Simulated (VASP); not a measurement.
# Si16PC15 (a cell with a defect) in VASP: a series of runs

Runs on Si16PC15 (a cell with a defect). Level: PBE. Tasks: single point.

Everything below comes from runs of VASP 6.6.1. Logs are shortened: lines on timing, memory, paths and dates and some standing lists are left out, and cuts for length are marked.

## Step 1: The cell of the first run

The cell holds a defect, 32 atoms: a = 6.188 Å, b = 6.188 Å, c = 10.129 Å, α = 90.00°, β = 90.00°, γ = 120.00°.

## Step 2: Single point, PBE

File INCAR:

```
  PREC = Accurate
  ENCUT = 520
  EDIFF = 1E-6
  ISMEAR = 0
  SIGMA = 0.01
  LREAL = Auto
  LASPH = True
  NELM = 120
  ALGO = Normal
  ISIF = 2
  LWAVE = False
  LCHARG = True
  GGA = PE
  LELF = True
  LVHAR = True
  NELECT = 130.0
  NBANDS = 86
  GGA_COMPAT = False
```

File KPOINTS:

```
Automatic mesh
0
Gamma
  1 1 1
  0.25 0.25 0.25
```

File POSCAR:

```
Si16PC15
1.0
    6.1882622162      0.0000000581      0.0000000000
   -3.0941311584      5.3591922554      0.0000000000
    0.0000000000      0.0000000000     10.1293014705
Si C P
16 15 1
Direct
    0.3363191914      0.1650960464      0.9397546177
    0.1675136698      0.3324509715      0.4384684816
    0.0349303864      0.0644861004      0.6739281892
    0.0024188986      0.0030939395      0.1902739346
    0.3333474978      0.6657637848      0.9400849924
    0.1677750135      0.8326766438      0.4360628156
    0.0314823033      0.4657341800      0.6751145411
    0.0014664335      0.4990756195      0.1901577616
    0.8347069592      0.1655448579      0.9402825643
    0.6672914047      0.3323490902      0.4362188518
    0.5006154540     -0.0020322859      0.6911207772
    0.5010748179     -0.0005719557      0.1876634893
    0.8340159330      0.6661436852      0.9524338951
    0.6677931868      0.8321811658      0.4361702864
    0.4344443258      0.4641997531      0.6742634959
    0.4968995221      0.4980803853      0.1903347478
    0.3410056043      0.1595040099      0.7567797914
    0.1660355674      0.3348905221      0.2510469971
    0.0023414712     -0.0033417869      0.4911825674
    0.0040929115      0.0035392902      0.0060126339
    0.3367695791      0.6732458190      0.7575845434
    0.1683911645      0.8355443047      0.2496516298
    0.0009456923      0.4994479064      0.4924824630
    0.0015988263      0.4982045627      0.0057438564
    0.8256546283      0.1592537027      0.7581976473
    0.6651188722      0.3323055686      0.2497523356
    0.5020429593     -0.0019819788      0.5016669679
    0.5026322499     -0.0001030853      0.0044890018
    0.6659382938      0.8338092835      0.2502096225
    0.5031004586      0.4984288047      0.4917040986
    0.4966114501      0.4977502660      0.0059856387
    0.8329239276      0.6651415920      0.7407745406
```

Potentials or basis: VASP PAW PBE potentials, release 64 (Si, C, P).

Run with:

```console
$ cat potpaw_PBE.64/Si/POTCAR potpaw_PBE.64/C/POTCAR potpaw_PBE.64/P/POTCAR > POTCAR
$ mpirun -np 1 vasp_std > vasp.out
```

OUTCAR:

```text
PREC = Accurate
   ENCUT = 520
   EDIFF = 1E-6
   ISMEAR = 0
   LREAL = Auto
   LASPH = True
   NELM = 120
   ISIF = 2
   GGA = PE
   NELECT = 130.0

 ion  position               nearest neighbor table
   1  0.336  0.165  0.940-  17 1.85  28 1.89  20 1.90  31 1.91  12 3.07   5 3.08  11 3.08   9 3.08
                            13 3.09  13 3.10  16 3.10   4 3.11   9 3.11   5 3.11  15 3.15
   2  0.168  0.332  0.438-  23 1.87  19 1.88  30 1.88  18 1.90   3 2.78  15 2.78   7 2.80  16 3.07
                             4 3.07   8 3.08  10 3.09   6 3.09  14 3.09  14 3.09   6 3.09  10 3.10
   3  0.035  0.064  0.674-  25 1.87  17 1.88  19 1.89  32 2.24  15 2.47   7 2.49   2 2.78  11 3.11
                             6 3.12  14 3.12  11 3.13
   4  0.002  0.003  0.190-  20 1.87  18 1.88  22 1.89  29 1.90  13 3.01  16 3.06  14 3.07   2 3.07
                             6 3.07   8 3.07   9 3.09  12 3.09  12 3.10   1 3.11   8 3.12  16 3.13
   5  0.333  0.666  0.940-  21 1.85  31 1.90  24 1.90  28 1.91  12 3.08   1 3.08  11 3.09   9 3.09
                            13 3.09  16 3.09   8 3.10   9 3.10  13 3.10   1 3.11   7 3.15
   6  0.168  0.833  0.436-  19 1.85  23 1.88  22 1.89  27 1.91   8 3.07   4 3.07  12 3.09  10 3.09
                            14 3.09   2 3.09   2 3.09  14 3.10  10 3.10   3 3.12   7 3.13  11 3.14
   7  0.031  0.466  0.675-  21 1.87  25 1.87  23 1.88  32 2.23   3 2.49  15 2.50   2 2.80  11 3.11
                            11 3.12  10 3.12   6 3.13   9 3.14   5 3.15
   8  0.001  0.499  0.190-  18 1.87  24 1.87  26 1.90  22 1.90  13 3.00   6 3.07  16 3.07  10 3.07
                             4 3.07   2 3.08  12 3.09  12 3.09   5 3.10   9 3.10   4 3.12  16 3.12
   9  0.835  0.166  0.940-  25 1.85  28 1.89  20 1.90  24 1.90  12 3.08   1 3.08   4 3.09   5 3.09
                            13 3.09  11 3.09   5 3.10   8 3.10  13 3.10   1 3.11   7 3.14
  10  0.667  0.332  0.436-  30 1.86  23 1.88  26 1.89  27 1.91   8 3.07  16 3.07  12 3.09  14 3.09
                             6 3.09   2 3.09   2 3.10   6 3.10  14 3.10  15 3.12   7 3.12  11 3.14
  11  0.501  0.998  0.691-  17 1.85  21 1.87  25 1.87  27 1.92   1 3.08   5 3.09   9 3.09   7 3.11
                             3 3.11  15 3.11   7 3.12  15 3.12   3 3.13  14 3.14   6 3.14  10 3.14
  12  0.501  0.999  0.188-  28 1.86  29 1.88  22 1.89  26 1.89   1 3.07   9 3.08   5 3.08   6 3.09
                            10 3.09  14 3.09  16 3.09   4 3.09   8 3.09   8 3.09   4 3.10  16 3.10
  13  0.834  0.666  0.952-  24 1.88  31 1.89  20 1.89  32 2.14   8 3.00   4 3.01  16 3.01   9 3.09
                             1 3.09   5 3.09   5 3.10   1 3.10   9 3.10
  14  0.668  0.832  0.436-  30 1.88  19 1.88  29 1.88  27 1.90  16 3.07   4 3.07  12 3.09  10 3.09
                             6 3.09   2 3.09   2 3.09   6 3.10  10 3.10   3 3.12  15 3.13  11 3.14
  15  0.434  0.464  0.674-  17 1.87  21 1.88  30 1.89  32 2.24   3 2.47   7 2.50   2 2.78  11 3.11
                            10 3.12  11 3.12  14 3.13   1 3.15
  16  0.497  0.498  0.190-  31 1.87  18 1.88  26 1.89  29 1.90  13 3.01   4 3.06  14 3.07   8 3.07
                             2 3.07  10 3.07  12 3.09   5 3.09  12 3.10   1 3.10   8 3.12   4 3.13
  17  0.341  0.160  0.757-  11 1.85   1 1.85  15 1.87   3 1.88
  18  0.166  0.335  0.251-   8 1.87  16 1.88   4 1.88   2 1.90
  19  0.002  0.997  0.491-   6 1.85   2 1.88  14 1.88   3 1.89
  20  0.004  0.004  0.006-   4 1.87  13 1.89   9 1.90   1 1.90
  21  0.337  0.673  0.758-   5 1.85  11 1.87   7 1.87  15 1.88
  22  0.168  0.836  0.250-   4 1.89   6 1.89  12 1.89   8 1.90
[... 8 lines left out ...]
  31  0.497  0.498  0.006-  16 1.87  13 1.89   5 1.90   1 1.91
  32  0.833  0.665  0.741-  13 2.14   7 2.23  15 2.24   3 2.24

  LATTYP: Found a hexagonal cell.
 ALAT       =     6.1882622162
 C/A-ratio  =     1.6368571849

  Lattice vectors:

 A1 = (   6.1882622162,   0.0000000581,   0.0000000000)
 A2 = (  -3.0941311584,   5.3591922554,   0.0000000000)
 A3 = (   0.0000000000,   0.0000000000,  10.1293014705)

Analysis of symmetry for initial positions (statically):
=====================================================================
 Subroutine PRICEL returns:
 Original cell was already a primitive cell.

 Routine SETGRP: Setting up the symmetry group for a
 hexagonal supercell.

 Subroutine GETGRP returns: Found  1 space group operations
 (whereof  1 operations were pure point group operations)
 out of a pool of 24 trial point group operations.

The static configuration has the point symmetry C_1 .

Analysis of symmetry for dynamics (positions and initial velocities):
=====================================================================
 Subroutine PRICEL returns:
 Original cell was already a primitive cell.

 Routine SETGRP: Setting up the symmetry group for a
 hexagonal supercell.

 Subroutine GETGRP returns: Found  1 space group operations
 (whereof  1 operations were pure point group operations)
 out of a pool of 24 trial point group operations.

[... 101 lines left out ...]
    -0.000000002  0.186595283  0.000000000     0.000000000  1.000000000  0.000000000
     0.000000000  0.000000000  0.098723491     0.000000000  0.000000000  1.000000000

  Length of vectors
     0.186595283  0.186595283  0.098723491

  Shift w.r.t. Gamma in fractional coordinates (k-lattice)
     0.250000000  0.250000000  0.250000000

 Subroutine IBZKPT returns following result:
 ===========================================

 Found      6 irreducible k-points:

 Following reciprocal coordinates:
            Coordinates               Weight
  0.250000  0.250000  0.250000      2.000000
 -0.250000  0.500000  0.250000      2.000000
  0.500000  0.250000  0.250000      2.000000
 -0.250000 -0.250000  0.250000      2.000000
  0.250000  0.500000  0.250000      2.000000
  0.500000 -0.250000  0.250000      2.000000
   k-points           NKPTS =      6   k-points in BZ     NKDIM =      6   number of bands    NBANDS=     86
   number of dos      NEDOS =    301   number of ions     NIONS =     32
   total plane-waves  NPLWV = 184320
   dimension x,y,z NGX =    48 NGY =   48 NGZ =   80
   dimension x,y,z NGXF=    96 NGYF=   96 NGZF=  160
   ions per type =              16  15   1
   NGX,Y,Z   is equivalent  to a cutoff of  12.90, 12.90, 13.13 a.u.
   NGXF,Y,Z  is equivalent  to a cutoff of  25.79, 25.79, 26.26 a.u.
 SYSTEM =  unknown system
   PREC   = accura    normal or accurate (medium, high low for compatibility)
   ISTART =      0    job   : 0-new  1-cont  2-samecut
   ICHARG =      2    charge: 1-file 2-atom 10-const
   ISPIN  =      1    spin polarized calculation?
   LNONCOLLINEAR =      F non collinear calculations
   LSORBIT =      F    spin-orbit coupling
   LASPH  =      T    aspherical Exc in radial PAW
   ENCUT  =  520.0 eV  38.22 Ry    6.18 a.u.  11.51 11.51 18.83*2*pi/ulx,y,z
   NELM   =    120;   NELMIN=  2; NELMDL= -5     # of ELM steps
   EDIFF  = 0.1E-05   stopping-criterion for ELM
   LREAL  =      T    real-space projection
   EDIFFG = 0.1E-04   stopping-criterion for IOM
   NSW    =      0    number of steps for IOM
   IBRION =     -1    ionic relax: 0-MD 1-quasi-New 2-CG
   NFREE  =      0    steps in history (QN), initial steepest desc. (CG)
   ISIF   =      2    stress and relaxation
   ISYM   =      2    0-nonsym 1-usesym 2-fastsym
   POTIM  = 0.5000    time-step for ionic-motion
   TEBEG  =    0.0;   TEEND  =   0.0 temperature during run
   PSTRESS=    0.0 pullay stress
   NELECT =     130.0000    total number of electrons
   NUPDOWN=      -1.0000    fix difference up-down
   EMIN   =  10.00;   EMAX   =-10.00  energy-range for DOS
   EFERMI =   0.00;   METHOD = LEGACY
   ISMEAR =     0;   SIGMA  =   0.01  broadening in eV -4-tet -1-fermi 0-gaus
   EFERMI_NEDOS =   21; number of points for ismear=-14 and -15
   IALGO  =     38    algorithm
   IMIX   =      4    mixing-type and parameters
     AMIX     =   0.40;   BMIX     =  1.00
     AMIX_MAG =   1.60;   BMIX_MAG =  1.00
  volume/ion in A,a.u.               =      10.50        70.84
  Fermi-wavevector in a.u.,A,eV,Ry     =   1.192999  2.254441 19.364448  1.423247
  Thomas-Fermi vector in A             =   2.329024
   LORBIT       =      0    0 simple, 1 ext, 2 COOP (PROOUT), +10 PAW based schemes
   GGA     = PE    functional components
   LHFCALC =     F    Hartree Fock is set to
   AEXX    =    0.0000 exact exchange contribution
   IVDW    =     0    specifies the selected vdW correction
   LEPSILON=     F    determine dielectric tensor
   LRPA    =     F    only Hartree local field effects (RPA)
 non-spin polarized calculation
 Gauss-broadening in eV      SIGMA  =   0.01
  energy-cutoff  :      520.00
  volume of cell :      335.93
 maximum number of plane-waves:      9026
 NGX is ok and might be reduce to    48
   NGX = 23   NGY = 23   NGZ = 37

 number of electron     130.0000001 magnetization

 Free energy of the ion-electron system (eV)
  ---------------------------------------------------
  ext. energy  EPLUGINS =         0.00000000
  ---------------------------------------------------
  free energy    TOTEN  =      -229.40836608 eV

  energy without entropy =     -229.40836608  energy(sigma->0) =     -229.40836608

 E-fermi :  10.4315     XC(G=0): -11.4189

 val. band max:       10.3198806360   @ k =  -0.2500   0.5000   0.2500
 cond. band min:      11.7209454942   @ k =   0.5000  -0.2500   0.2500
 fundamental gap:      1.4010648582
 Fermi energy:        10.4314673913

 k-point     1 :       0.2500    0.2500    0.2500
  band No.  band energies     occupation
      1      -6.4587      2.00000
      2      -5.8751      2.00000
      3      -5.4786      2.00000
      4      -5.3779      2.00000
      5      -4.9321      2.00000
      6      -4.8210      2.00000
[... 469 lines left out ...]
     76      13.6517      0.00000
     77      13.7972      0.00000
 [bands above 77 left out]

------------------------ aborting loop because EDIFF is reached ----------------------------------------

  FORCE on cell =-STRESS in cart. coord.  units (eV):
  Direction    XX          YY          ZZ          XY          YZ          ZX
  --------------------------------------------------------------------------------------
  -------------------------------------------------------------------------------------
  Total       19.1755206     17.8802601     39.5526973     -0.9654753     -0.0416527     -0.1321237
  in kB       91.4555787     85.2779733    188.6423266     -4.6047305     -0.1986579     -0.6301499
  external PRESSURE =     121.7919596 kB  Pullay stress =       0.0000000 kB

 VOLUME and BASIS-vectors are now :
 -----------------------------------------------------------------------------
  energy-cutoff  :      520.00
  volume of cell :      335.93
      direct lattice vectors                 reciprocal lattice vectors
     6.188262216  0.000000058  0.000000000     0.161596254  0.093297643  0.000000000
    -3.094131158  5.359192255  0.000000000    -0.000000002  0.186595283  0.000000000
     0.000000000  0.000000000 10.129301470     0.000000000  0.000000000  0.098723491

 POSITION                                       TOTAL-FORCE (eV/Angst)
 -----------------------------------------------------------------------------------
      1.57040      0.88478      9.51906        -0.099460      0.064941     -0.007061
      0.00797      1.78167      4.44138         0.073383     -0.027430      0.008652
      0.01663      0.34559      6.82642        -0.002023     -0.055457      0.014347
      0.00540      0.01658      1.92734        -0.126559      0.088126      0.015222
      0.00288      3.56796      9.52240         0.037456      0.108101     -0.010630
     -1.53817      4.46247      4.41701         0.195966     -0.145016     -0.029562
[... 24 lines left out ...]
      1.53306      2.66754      0.06063         0.095740     -0.037027     -0.027791
      3.09632      3.56462      7.50353         0.011888      0.046611      0.025413
 -----------------------------------------------------------------------------------
    total drift:                               -0.009299      0.024435     -0.060698

  FREE ENERGIE OF THE ION-ELECTRON SYSTEM (eV)
  ---------------------------------------------------
  free  energy   TOTEN  =      -229.4083660807 eV

  energy  without entropy=     -229.4083660807  energy(sigma->0) =     -229.40836608
```

Run time: 5.1 min. Hardware: 1 thread of Intel Xeon 8481C, shared host; peak memory 0.47 GiB.

Results:

```yaml
Free_energy: -229.4084 eV
Largest_force: 0.385 eV/Å
```

Forces in eV/Å, atoms in the order of the input:
```
Si  -0.099  0.065 -0.007
Si   0.073 -0.027  0.009
Si  -0.002 -0.055  0.014
Si  -0.127  0.088  0.015
Si   0.037  0.108 -0.011
Si   0.196 -0.145 -0.030
Si   0.056 -0.023 -0.005
Si  -0.107  0.051 -0.002
Si  -0.028  0.013  0.008
Si   0.185 -0.048 -0.025
Si   0.267 -0.119  0.005
Si  -0.114  0.087 -0.005
Si  -0.097  0.054 -0.038
Si   0.153 -0.068  0.047
Si  -0.054  0.137 -0.013
Si  -0.073  0.055 -0.022
C   -0.215  0.052  0.198
C    0.164 -0.165  0.003
C   -0.361  0.087  0.100
C    0.007 -0.065 -0.019
C    0.113  0.096 -0.033
C    0.151 -0.177  0.047
C   -0.154  0.037 -0.119
C    0.095 -0.059  0.060
C   -0.149 -0.028 -0.170
C    0.191 -0.055  0.042
C   -0.127  0.081 -0.002
C   -0.055 -0.128 -0.010
C    0.140 -0.022 -0.070
C   -0.174  0.164  0.034
C    0.096 -0.037 -0.028
P    0.012  0.047  0.025
```

Caveat: the k points lie up to 0.59 Å⁻¹ apart; the cell carries a net charge on a neutralising background, which shifts energy and pressure; the cell is charged against a uniform background, so pressure and absolute levels hang on convention.

## Step 3: Single point, PBE, collinear spin

File INCAR:

```
PREC = Accurate
ENCUT = 520
EDIFF = 1E-6
ISMEAR = -1
SIGMA = 0.01
LREAL = Auto
LASPH = True
NELM = 200
ALGO = Normal
ISIF = 2
LWAVE = False
LCHARG = False
ISPIN = 2
MAGMOM = 0 0.01 0.02 0 0 0.01 0.02 0 0 0.01 0.02 0.01 0 0.01 0.02 0 0.02 0 0.01 0 0.02 0 0.01 0 0.02 0 0.02 0.01 0 0.01 0 0.04
LORBIT = 11
NUPDOWN = 1.0
GGA = PE
NBANDS = 90
GGA_COMPAT = False
```

File KPOINTS:

```
Automatic mesh
0
Gamma
  1 1 1
```

File POSCAR:

```
Si16PC15
1.0
    6.1882622162      0.0000000581      0.0000000000
   -3.0941311584      5.3591922554      0.0000000000
    0.0000000000      0.0000000000     10.1293014705
Si C P
16 15 1
Direct
    0.3352566873      0.1656019692      0.9397796619
    0.1661729631      0.3333264634      0.4333983055
    0.0270958693      0.0505983620      0.6756289277
    0.0007003224      0.0032093624      0.1902972474
    0.3335245344      0.6657936440      0.9398135116
    0.1670488444      0.8337587004      0.4360863143
    0.0234464552      0.4743325326      0.6766406042
    0.0001520195      0.4997952424      0.1901443507
    0.8342559116      0.1658455294      0.9399134881
    0.6655993988      0.3323483287      0.4361414317
    0.5002345010     -0.0016763921      0.6884206466
    0.4994995550      0.0003161123      0.1875494777
    0.8339500263      0.6661689616      0.9579387227
    0.6658723057      0.8336842775      0.4360858815
    0.4495597798      0.4725965818      0.6759590289
    0.4966292869      0.4994310166      0.1902828858
    0.3385570674      0.1617674857      0.7540573704
    0.1651154200      0.3354720709      0.2495225001
    0.0019008177      0.0006444606      0.4931281134
    0.0034839808      0.0046743401      0.0055052503
    0.3360032971      0.6699834062      0.7544230667
    0.1664270571      0.8357313542      0.2498482597
    0.0009288205      0.4984770323      0.4940623147
    0.0019081147      0.4978728530      0.0051717930
    0.8287263791      0.1616455581      0.7547967024
    0.6643636063      0.3336946401      0.2498718564
    0.5004071431     -0.0010024350      0.5012087710
    0.5012039578     -0.0000842652      0.0023768421
    0.6648032471      0.8350002874      0.2501966409
    0.4988163772      0.4979530133      0.4934854313
    0.4954801811      0.4975443812      0.0054845774
    0.8332319837      0.6665574175      0.7457650700
```

Potentials or basis: VASP PAW PBE potentials, release 64 (Si, C, P).

Run with:

```console
$ cat potpaw_PBE.64/Si/POTCAR potpaw_PBE.64/C/POTCAR potpaw_PBE.64/P/POTCAR > POTCAR
$ mpirun -np 1 vasp_gam > vasp.out
```

Wall time 2.6 min (1 thread of Intel Xeon 8481C, shared host); peak memory 0.54 GiB.

Results (log left out):

- Free energy: -213.8804 eV
- Pressure: 11.9 GPa
- Largest force: 1.117 eV/Å
- Net moment: 1.00 μB per cell
- Site moments: Si -0.00, +0.01, +0.03, +0.00, +0.02 (each value once); C +0.02, +0.00, +0.01 (each value once); P +0.04 μB
- Valence electrons inside the program's atomic spheres: Si 1.65, 1.67, 1.69, 1.66, 1.70 (each value once); C 2.61, 2.62, 2.59, 2.58, 2.60, 2.57 (each value once); P 2.84

Forces on the atoms (eV/Å):
```
Si   0.018 -0.017  0.334
Si   0.110 -0.037  0.357
Si   0.021 -0.711  0.463
Si  -0.098  0.141  0.489
Si  -0.027  0.247  0.310
Si  -0.102 -0.244  0.409
Si  -0.314  0.222  0.456
Si  -0.042  0.029  0.485
Si  -0.201 -0.053  0.326
Si   0.144  0.243  0.401
Si   0.171 -0.076  0.667
Si  -0.116  0.099  0.596
Si  -0.137  0.090  0.839
Si   0.396 -0.230  0.446
Si   0.527  0.394  0.430
Si  -0.126  0.025  0.485
C   -0.386  0.207 -0.712
C    0.127 -0.124 -0.342
C   -0.225  0.378 -0.183
C    0.040 -0.354 -0.341
C   -0.131 -0.281 -0.844
C    0.145 -0.156 -0.411
C    0.127 -0.102 -0.232
C   -0.147  0.080 -0.318
C    0.114  0.281 -0.893
C    0.177 -0.078 -0.415
C   -0.098  0.059 -0.061
C    0.026 -0.090 -0.599
C    0.180 -0.088 -0.476
C   -0.405 -0.032 -0.202
C    0.332  0.101 -0.355
P   -0.097  0.077 -1.110
```

Stress tensor (GPa, compression positive):
```
16.81 -0.47 -0.06
-0.47 16.21  0.02
-0.06  0.02  2.57
```

Caveat: the k points lie up to 1.17 Å⁻¹ apart, too coarse for converged energies, forces and pressures; the total moment is fixed, so each spin has its own Fermi level and the state may be an excited one.
